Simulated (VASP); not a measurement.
Wanted: the native input for a VASP 6.6.1 run.

```yaml
Task: single point
Functional: PBE
Potentials_or_basis: VASP PAW PBE potentials, release 64 (Eu, As, Ni)
Cutoff: 520 eV
k_mesh: 9 × 9 × 9
Occupations: fermi-dirac, width 0.05 eV
Spin: collinear spin, ferromagnetic start
Starting_moments: "[8.5, 0.0, 0.0, 2.5, 2.5] μB"
Further_INCAR_settings: ALGO = Normal; EDIFF = 1e-06
```

The structure of EuNi2As2 lies in POSCAR:

```
EuNi2As2
1.0
   -2.0437191904      2.0437191904      5.0633895075
    2.0437191904     -2.0437191904      5.0633895075
    2.0437191904      2.0437191904     -5.0633895075
Eu As Ni
1 2 2
Direct
    0.0000000000      0.0000000000      0.0000000000
    0.3645966100      0.3645966100      0.0000000000
    0.6354033900      0.6354033900      0.0000000000
    0.2500000000      0.7500000000      0.5000000000
    0.7500000000      0.2500000000      0.5000000000
```

The cell is a database's computed one.

These files were run (other wordings do the same):

INCAR

```
  ALGO = Normal
  EDIFF = 1E-6
  ENCUT = 520
  GGA = PE
  ISIF = 2
  ISMEAR = -1
  ISPIN = 2
  LASPH = T
  LCHARG = F
  LMAXMIX = 6
  LORBIT = 11
  LREAL = F
  LWAVE = F
  MAGMOM = 8.5 0 0 2.5 2.5
  NELM = 120
  PREC = Accurate
  SIGMA = 0.05
```

KPOINTS

```
k-points
0
Gamma
  9 9 9
```

Potentials or basis: VASP PAW PBE potentials, release 64 (Eu, As, Ni).

Run with:

```sh
$ cat potpaw_PBE.64/Eu/POTCAR potpaw_PBE.64/As/POTCAR potpaw_PBE.64/Ni/POTCAR > POTCAR
$ mpirun -np 1 vasp_std > vasp.out
```

It gave:

| Item | Value |
| --- | --- |
| Pressure | 2.0 GPa |
| Largest force | 0.344 eV/Å |
| Band gap on the k mesh | none (metal or under the smearing width) |
| Net moment | 6.81 μB per cell |
| Site moments | Eu +6.47; As -0.01; Ni -0.00 μB |
| Valence electrons inside the program's atomic spheres | Eu 14.74; As 2.81; Ni 9.40 |

Caveat: spin-orbit coupling is left out, which moves the levels of the heavy elements; without U or exact exchange the f levels are misplaced, which can shift volumes.

Run time: 20 min on 1 thread of Intel(R) Xeon(R) Platinum 8488C (Sapphire Rapids) (shared host), peak memory 0.68 GiB.
